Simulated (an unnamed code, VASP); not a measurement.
# YSi2Ir2: VASP beside the unnamed code

Wanted: the spread between two codes on one cell, functional and k mesh. The cell is taken from a series of VASP runs on this material, whose earlier steps may have relaxed, scaled or displaced it; both programs get it as it stands.

Program: the unnamed code. Level of theory: plane waves, with VASP 6.6.1 beside it; relaxation of cell and atoms at PBEsol, spin-orbit coupling. Results are calculated unless marked as measured.

### 1. Set-up

The structure is tetragonal, space group I4/mmm (No. 139). Conventional cell: a = 4.039 Å, b = 4.039 Å, c = 9.914 Å, α = 90.00°, β = 90.00°, γ = 90.00°. Nearest to Ir lie 4 Si at 2.39 Å and 4 Ir at 2.86 Å and 4 Y at 3.20 Å. Nearest to Y lie 10 Si at 3.10 to 3.76 Å and 8 Ir at 3.20 Å. Si has 4 Ir at 2.39 Å and 1 Si at 2.40 Å and 5 Y at 3.10 to 3.76 Å nearest. Farther neighbours are not listed.

### 2. The unnamed code: relaxation of cell and atoms, PBEsol, spin-orbit coupling

The unnamed code runs on its fully relativistic PAW (standard-fr) files.

The relaxed volume is the usual yardstick between codes: its relative difference is about their pressure difference at one cell divided by the bulk modulus.

Contents of input.yaml:

```yaml
crystal:
  lattice:
    - [-2.0196891989, 2.0196891989, 4.9570074203]
    - [2.0196891989, -2.0196891989, 4.9570074203]
    - [2.0196891989, 2.0196891989, -4.9570074203]
  atoms:
    - { symbol: Ir, position: [0.25, 0.75, 0.5] }
    - { symbol: Ir, position: [0.75, 0.25, 0.5] }
    - { symbol: "Y", position: [0.0, 0.0, 0.0] }
    - { symbol: Si, position: [0.3791742794, 0.3791742794, 0.0] }
    - { symbol: Si, position: [0.6208257206, 0.6208257206, 0.0] }
hamiltonian:
  xc: pbesol
  pseudopotentials: { kind: paw_fr }
magnetization:
  noncollinear: true
  spin_orbit: true
kpoints:
  mp_grid: { grid: [8, 8, 8] }
scf:
  occupations: { method: methfessel_paxton, width: 0.15 }
relax:
  f_tol: 0.01
  max_steps: 60
  cell: { stress_tol: 0.05 }
output:
  forces: true
  stress: true
```

The run is started by

```sh
dft run input.yaml --threads 4 --pin off --max-ram 9216MiB --backend cpu --events-out ev --progress --plain --runs-dir out
```

Numbers of over 12 decimals in the logs are rounded to 6 here.

The log of the run:

```text
basis.fft_grid_basis auto: the FFT boxes are laid along the combinations [[1, 0, 1], [0, 1, 1], [0, 0, 1]] of the cell's own vectors, 4.039, 4.039 and 5.721 Å long. The dense box has 27×27×40 points. Along the cell's own vectors, as sized, it would have 40×40×40, 2.19 times as many. Of the 16 symmetry operations that the crystal satisfies within crystal.symmetry.tolerance (time reversal apart; of a slab, those that k [...]
Engine: dft, aarch64-unknown-linux-gnu
Pseudopotentials: kind: paw_fr
Pseudopotential: Ir, paw_fr, valence charge 17, recommended cutoff 420 eV (normal), Ir.paw#standard-fr
Pseudopotential: Y, paw_fr, valence charge 11, recommended cutoff 420 eV (normal), Y.paw#standard-fr
Pseudopotential: Si, paw_fr, valence charge 4, recommended cutoff 420 eV (normal), Si.paw#standard-fr
Functional definition: PBEsol
  exchange = pbesol_x
  correlation = pbesol_c
non-collinear run that drives no moment, with spin-orbit: no starting moment large enough to seed its density (crystal.atoms[].spin), no starting occupations that ask for one, no magnetisation constraint and no magnetic field, so the semilocal B_xc is pinned to zero
Crystal: 5 atoms, lattice volume = 80.881 Å³
Basis set: ecut = 420 eV, 1621 PW (Γ), FFT grids on a1+a3, a2+a3, a3, exchange–correlation on 54×54×80 points (8 copies of the dense FFT grid, shifted against one another)
Bands: 64, of which v1, the nominal top of the filled ones, is band 53 counted from 1 (52 counted from 0)
Symmetry: 16 space group operations + 16 with time reversal
Magnetic group: BNS 139.532 (UNI 1192), of the structure as read, at distance tolerance 4.3e-5 Å
k-points: 59 of 512
Projection manifold: j_resolved (fully-relativistic pseudo-atomic orbitals)
Non-local potential: Ir, projectors of the file, l = 0: 3, l = 1: 4, l = 2: 4, l = 3: 2
Non-local potential: Y, projectors of the file, l = 0: 3, l = 1: 4, l = 2: 4, l = 3: 2
Non-local potential: Si, projectors of the file, l = 0: 2, l = 1: 4, l = 2: 4
PAW form: soft (Blöchl's): semilocal exchange-correlation on the pseudo side does not see the compensation charge
PAW frozen core: Ir, regenerated for the run's functional, and the local potential with it (the file was generated under x = pbe(κ = 0.804, μ = 0.219515), c = pbe(β = 0.066725))
PAW frozen core: Y, regenerated for the run's functional, and the local potential with it (the file was generated under x = pbe(κ = 0.804, μ = 0.219515), c = pbe(β = 0.066725))
PAW frozen core: Si, regenerated for the run's functional, and the local potential with it (the file was generated under x = pbe(κ = 0.804, μ = 0.219515), c = pbe(β = 0.066725))
PAW one-centre angular grid: Ir, 590 points (default); XC on 64 Gauss nodes
PAW one-centre angular grid: Y, 590 points (default); XC on 64 Gauss nodes
PAW one-centre angular grid: Si, 110 points (default); XC on 64 Gauss nodes
Initial density: superposition of atomic densities (chi_scale 0.1, normalization cell, long waves kept (reshape's long-wave potential 0.00 eV rms))
Initial wavefunctions: pseudopotential atomic-orbital guess
Functional: x = pbesol(κ = 0.804, μ = 0.123457), c = pbesol(β = 0.046)
SCF iter   1: F=—  HF=-28706.627609 eV  |F-HF|=—  |Δ(HF+E_count)|=         —  Δρ=8.16e-2  dr2=9.74e0  dr2_m=0.00e0 (ungated)  ethr=3.10e-3  |M|=0.00e0 ∫|m|=0.00e0 μB  |m|>n=0.0e0 m-floor=0.0e0 τ_xc=0.0e0  β_m=0.30  ⟨swp⟩=5.7  Hψ=8029  notcnv=0
preconditioner: auto → Kerker (q_TF=auto, 2.543 Å⁻¹)  [metal: Δε(μ)=0.068 eV  Ē_g=8.768 eV  σ=0.150 eV  W_gap=0.35  n_scr=32 (ndim 8)  ℏωp=23.7 eV  f_vac=0.000  D(μ)=2.59/eV (n_scr^D=14)]
spin=Noncollinear: Kerker preconditioning applied to the charge; magnetization (m_x, m_y, m_z) channels mix plain (no charge-response kernel on spin).
SCF iter   2: F=—  HF=-28705.322785 eV  |F-HF|=—  |Δ(HF+E_count)|=    1.30e0  S|Δr|=    0.00e0  Δρ=4.27e-2  dr2=2.25e0  dr2_m=0.00e0 (ungated)  ethr=3.10e-3  |M|=0.00e0 ∫|m|=0.00e0 μB  |m|>n=0.0e0 m-floor=0.0e0 τ_xc=0.0e0  β_m=0.43  ⟨swp⟩=2.3  Hψ=3003  notcnv=0  defer=268
SCF iter   3: F=—  HF=-28704.913079 eV  |F-HF|=—  |Δ(HF+E_count)|=   4.10e-1  S|Δr|=    0.00e0  Δρ=1.36e-2  dr2=1.48e-1  dr2_m=0.00e0 (ungated)  ethr=3.10e-3  |M|=0.00e0 ∫|m|=0.00e0 μB  |m|>n=0.0e0 m-floor=0.0e0 τ_xc=0.0e0  β_m=0.72  ⟨swp⟩=2.3  Hψ=2643  notcnv=0  defer=268
SCF iter   4: F=—  HF=-28704.874878 eV  |F-HF|=—  |Δ(HF+E_count)|=   3.82e-2  S|Δr|=    0.00e0  Δρ=2.49e-3  dr2=6.32e-3  dr2_m=0.00e0 (ungated)  ethr=2.80e-4  |M|=0.00e0 ∫|m|=0.00e0 μB  |m|>n=0.0e0 m-floor=0.0e0 τ_xc=0.0e0  β_m=0.75  ⟨swp⟩=2.2  Hψ=3074  notcnv=0  defer=284
SCF iter   5: F=—  HF=-28704.873311 eV  |F-HF|=—  |Δ(HF+E_count)|=   1.57e-3  S|Δr|=    0.00e0  Δρ=9.05e-4  dr2=8.65e-4  dr2_m=0.00e0 (ungated)  ethr=1.19e-5  |M|=0.00e0 ∫|m|=0.00e0 μB  |m|>n=0.0e0 m-floor=0.0e0 τ_xc=0.0e0  β_m=0.87  ⟨swp⟩=2.0  Hψ=2536  notcnv=0  defer=284
SCF iter   6: F=—  HF=-28704.873043 eV  |F-HF|=—  |Δ(HF+E_count)|=   2.68e-4  S|Δr|=    0.00e0  Δρ=1.76e-4  dr2=4.25e-5  dr2_m=0.00e0 (ungated)  ethr=1.63e-6  |M|=0.00e0 ∫|m|=0.00e0 μB  |m|>n=0.0e0 m-floor=0.0e0 τ_xc=0.0e0  β_m=0.94  ⟨swp⟩=2.0  Hψ=2740  notcnv=0  defer=284
SCF iter   7: F=—  HF=-28704.873028 eV  |F-HF|=—  |Δ(HF+E_count)|=   1.53e-5  S|Δr|=    0.00e0  Δρ=4.70e-5  dr2=3.50e-6  dr2_m=0.00e0 (ungated)  ethr=8.01e-8  |M|=0.00e0 ∫|m|=0.00e0 μB  |m|>n=0.0e0 m-floor=0.0e0 τ_xc=0.0e0  β_m=0.97  ⟨swp⟩=2.1  Hψ=2551  notcnv=0  defer=284
SCF iter   8: F=—  HF=-28704.873027 eV  |F-HF|=—  |Δ(HF+E_count)|=   7.03e-7  S|Δr|=    0.00e0  Δρ=1.60e-5  dr2=5.41e-7  dr2_m=0.00e0 (ungated)  ethr=6.61e-9  |M|=0.00e0 ∫|m|=0.00e0 μB  |m|>n=0.0e0 m-floor=0.0e0 τ_xc=0.0e0  β_m=0.98  ⟨swp⟩=2.8  Hψ=2792  notcnv=0  defer=284
SCF iter   9: F=-28704.873027 eV  HF=-28704.873027 eV  |F-HF|=2.94e-8  |Δ(HF+E_count)|=   1.07e-7  S|Δr|=    0.00e0  Δρ=4.22e-6  dr2=3.48e-8  dr2_m=0.00e0 (ungated)  ethr=1.89e-10  |M|=0.00e0 ∫|m|=0.00e0 μB  |m|>n=0.0e0 m-floor=0.0e0 τ_xc=0.0e0  ⟨swp⟩=4.0  Hψ=5883  notcnv=0
SCF 1 converged in 9 iterations: F = -28704.873027 eV  dr2 = 3.48e-8
  greatest PAW one-centre occupation: 1.000 electrons in one spin orbital (limit 2), on the Ir atom at site 1 (counted from 0), in its partial waves of l = 0
relax step   1: F+E_penalty+E_count = -28704.87302680 eV  Δ(F+E_penalty+E_count) = +0.000e0 eV  max|allowed force component| = 8.288e-2 eV/Å  Δτ_max = 0.0000 Å  P = -0.569 GPa  Ω = 80.881 Å³  (9 SCF iters, dr2 threshold 1.00e-7 eV, accepted)
[...]
relax step   2: F+E_penalty+E_count = -28704.87353924 eV  Δ(F+E_penalty+E_count) = -5.124e-4 eV  max|allowed force component| = 2.295e-2 eV/Å  Δτ_max = 0.0008 Å  P = +0.277 GPa  Ω = 80.566 Å³  energy of the carried Pulay correction = +7.989e-5 eV  (4 SCF iters, dr2 threshold 5.00e-7 eV, accepted)
[...]
relax step   3: F+E_penalty+E_count = -28704.87367183 eV  Δ(F+E_penalty+E_count) = -1.326e-4 eV  max|allowed force component| = 2.858e-3 eV/Å  Δτ_max = 0.0014 Å  P = +0.009 GPa  Ω = 80.689 Å³  energy of the carried Pulay correction = +4.877e-5 eV  (4 SCF iters, dr2 threshold 2.77e-7 eV, accepted)
[...]
relax step   4: F+E_penalty+E_count = -28704.87362634 eV  Δ(F+E_penalty+E_count) = +4.549e-5 eV  max|allowed force component| = 2.847e-3 eV/Å  Δτ_max = 0.0000 Å  P = +0.009 GPa  Ω = 80.689 Å³  stress off target by 2.33e-2 GPa  SCF on the basis re-selected at this cell (its energy is not comparable with the rows above)  (5 SCF iters)
basis re-selected at this cell: Δ(F+E_penalty+E_count) = +4.549e-5 eV, ΔP = +0.000 GPa vs the last step (what re-selecting the basis moved, of the pressure what is left beyond the Pulay correction that the steps carried, after the strain that the cell walked since its last selection, with what the two solves' SCF thresholds leave and, on support functions, any second-order correction that the steps lacked; it is no m [...]
SCF converged after 5 iterations
Stability not checked: this state was not tested for a lower state beside it, because cold or Methfessel-Paxton smearing, or corrected tetrahedra, fill the levels in a way that the test cannot read (fill_not_monotonic; see scf.lower_state_search)
Magnetization: |M| = 0.0000 μB,  M = (+0.0000, +0.0000, +0.0000) μB
Absolute magnetization: 0.0000 μB (∫|m|)
  site 0: m = (+0.0000, +0.0000, +0.0000) μB, |m| = 0.0000 μB  (R = 0.99 Å)
  site 1: m = (+0.0000, +0.0000, +0.0000) μB, |m| = 0.0000 μB  (R = 0.99 Å)
  site 2: m = (+0.0000, +0.0000, +0.0000) μB, |m| = 0.0000 μB  (R = 1.28 Å)
  site 3: m = (+0.0000, +0.0000, +0.0000) μB, |m| = 0.0000 μB  (R = 0.99 Å)
  site 4: m = (+0.0000, +0.0000, +0.0000) μB, |m| = 0.0000 μB  (R = 0.99 Å)
Free energy (F): -28704.873626 eV
Harris-Foulkes:  -28704.873626 eV  (|F-HF|=1.82e-11)
Internal energy: -28704.869624 eV  (E = F + TS)
E sigma→0 (E₀):  -28704.872626 eV
Entropy (-TS):   -0.004002 eV (-0.800 meV/atom)
Fermi energy:    16.578619 eV
--- Per-component energies (eV) ---
  E_band       = -442.238441
  E_kinetic    = 1643.779923
  E_local      = -4326.560436  (includes V_loc(G=0)·N_el)
  E_nonlocal   = 236.175252
  E_hartree    = 1713.849062
  E_xc         = -820.487000
  E_vxc        = -899.910151  (∫ρ·V_xc dr)
  E_paw        = -21999.310214  (= ΣΔE_a)
  E_vpaw       = -523.421251  (= ΣTr[D̂ρ^β])
  E_aug_tail   = 0.000177  (compensation charges beyond the density's cutoff)
  E_ewald      = -5153.069917
  E_core_change = 0.753528  (= ΣΔE_core)
  E_smearing   = -0.004002  (= −TS)
  E_closure    = 0.000000  (closes the sum)
  Σ components = -28704.873626   (vs F -28704.873626, Δ=0.00e0)
--- Forces (eV/Å), atoms counted from 1 ---
  atom   1  Ir     0.00000000    -0.00000000     0.00000000
  atom   2  Ir     0.00000000     0.00000000     0.00000000
  atom   3  Y      0.00000000     0.00000000    -0.00000000
  atom   4  Si     0.00000000    -0.00000000    -0.00284671
  atom   5  Si     0.00000000     0.00000000     0.00284671
  max |Σ_I F_I| component: 1.19e-18 eV/Å
--- Stress (GPa, compression-positive) ---
        0.001968      -0.000000       0.000000
       -0.000000       0.001968      -0.000000
        0.000000       0.000000       0.023284
  P = ⅓ Tr σ = 0.0091 GPa (0.091 kbar)
--- Relaxed structure (3 steps of the walk, 3 accepted, 1 SCFs on fresh bases) ---
  F+E_penalty+E_count = -28704.87362634 eV   max|allowed force component| = 2.847e-3 eV/Å   (the final SCF, on the basis selected at the relaxed cell)
  cell:  # Å, volume = 80.6889 Å³
    - [-2.017341, 2.017341, 4.956731]
    - [2.017341, -2.017341, 4.956731]
    - [2.017341, 2.017341, -4.956731]
  atoms:
    - { symbol: Ir, position: [0.25, 0.75, 0.5] }
    - { symbol: Ir, position: [0.75, 0.25, 0.5] }
    - { symbol: Y, position: [0, 0, 0] }
    - { symbol: Si, position: [0.378950, 0.378950, 0] }
    - { symbol: Si, position: [0.621050, 0.621050, 0] }
```

Run time: 75 s. Hardware: 4 threads of Arm Neoverse N1, shared host; peak memory 0.98 GiB.

(Part 1 of 2 ends here.)

[Lines on the potential files, build, host, timing and source positions are cut from VASP's logs without a mark.]

[Logs are printed without paths, hosts, clocks, repeated set-up lines and the standing remarks that a program may print on its own settings, such as how far it seeks lower states.]

[Hosts, paths, dates, database ids (printed as entryN), source tags and the programs' standing remarks are cut or masked in the printed files.]
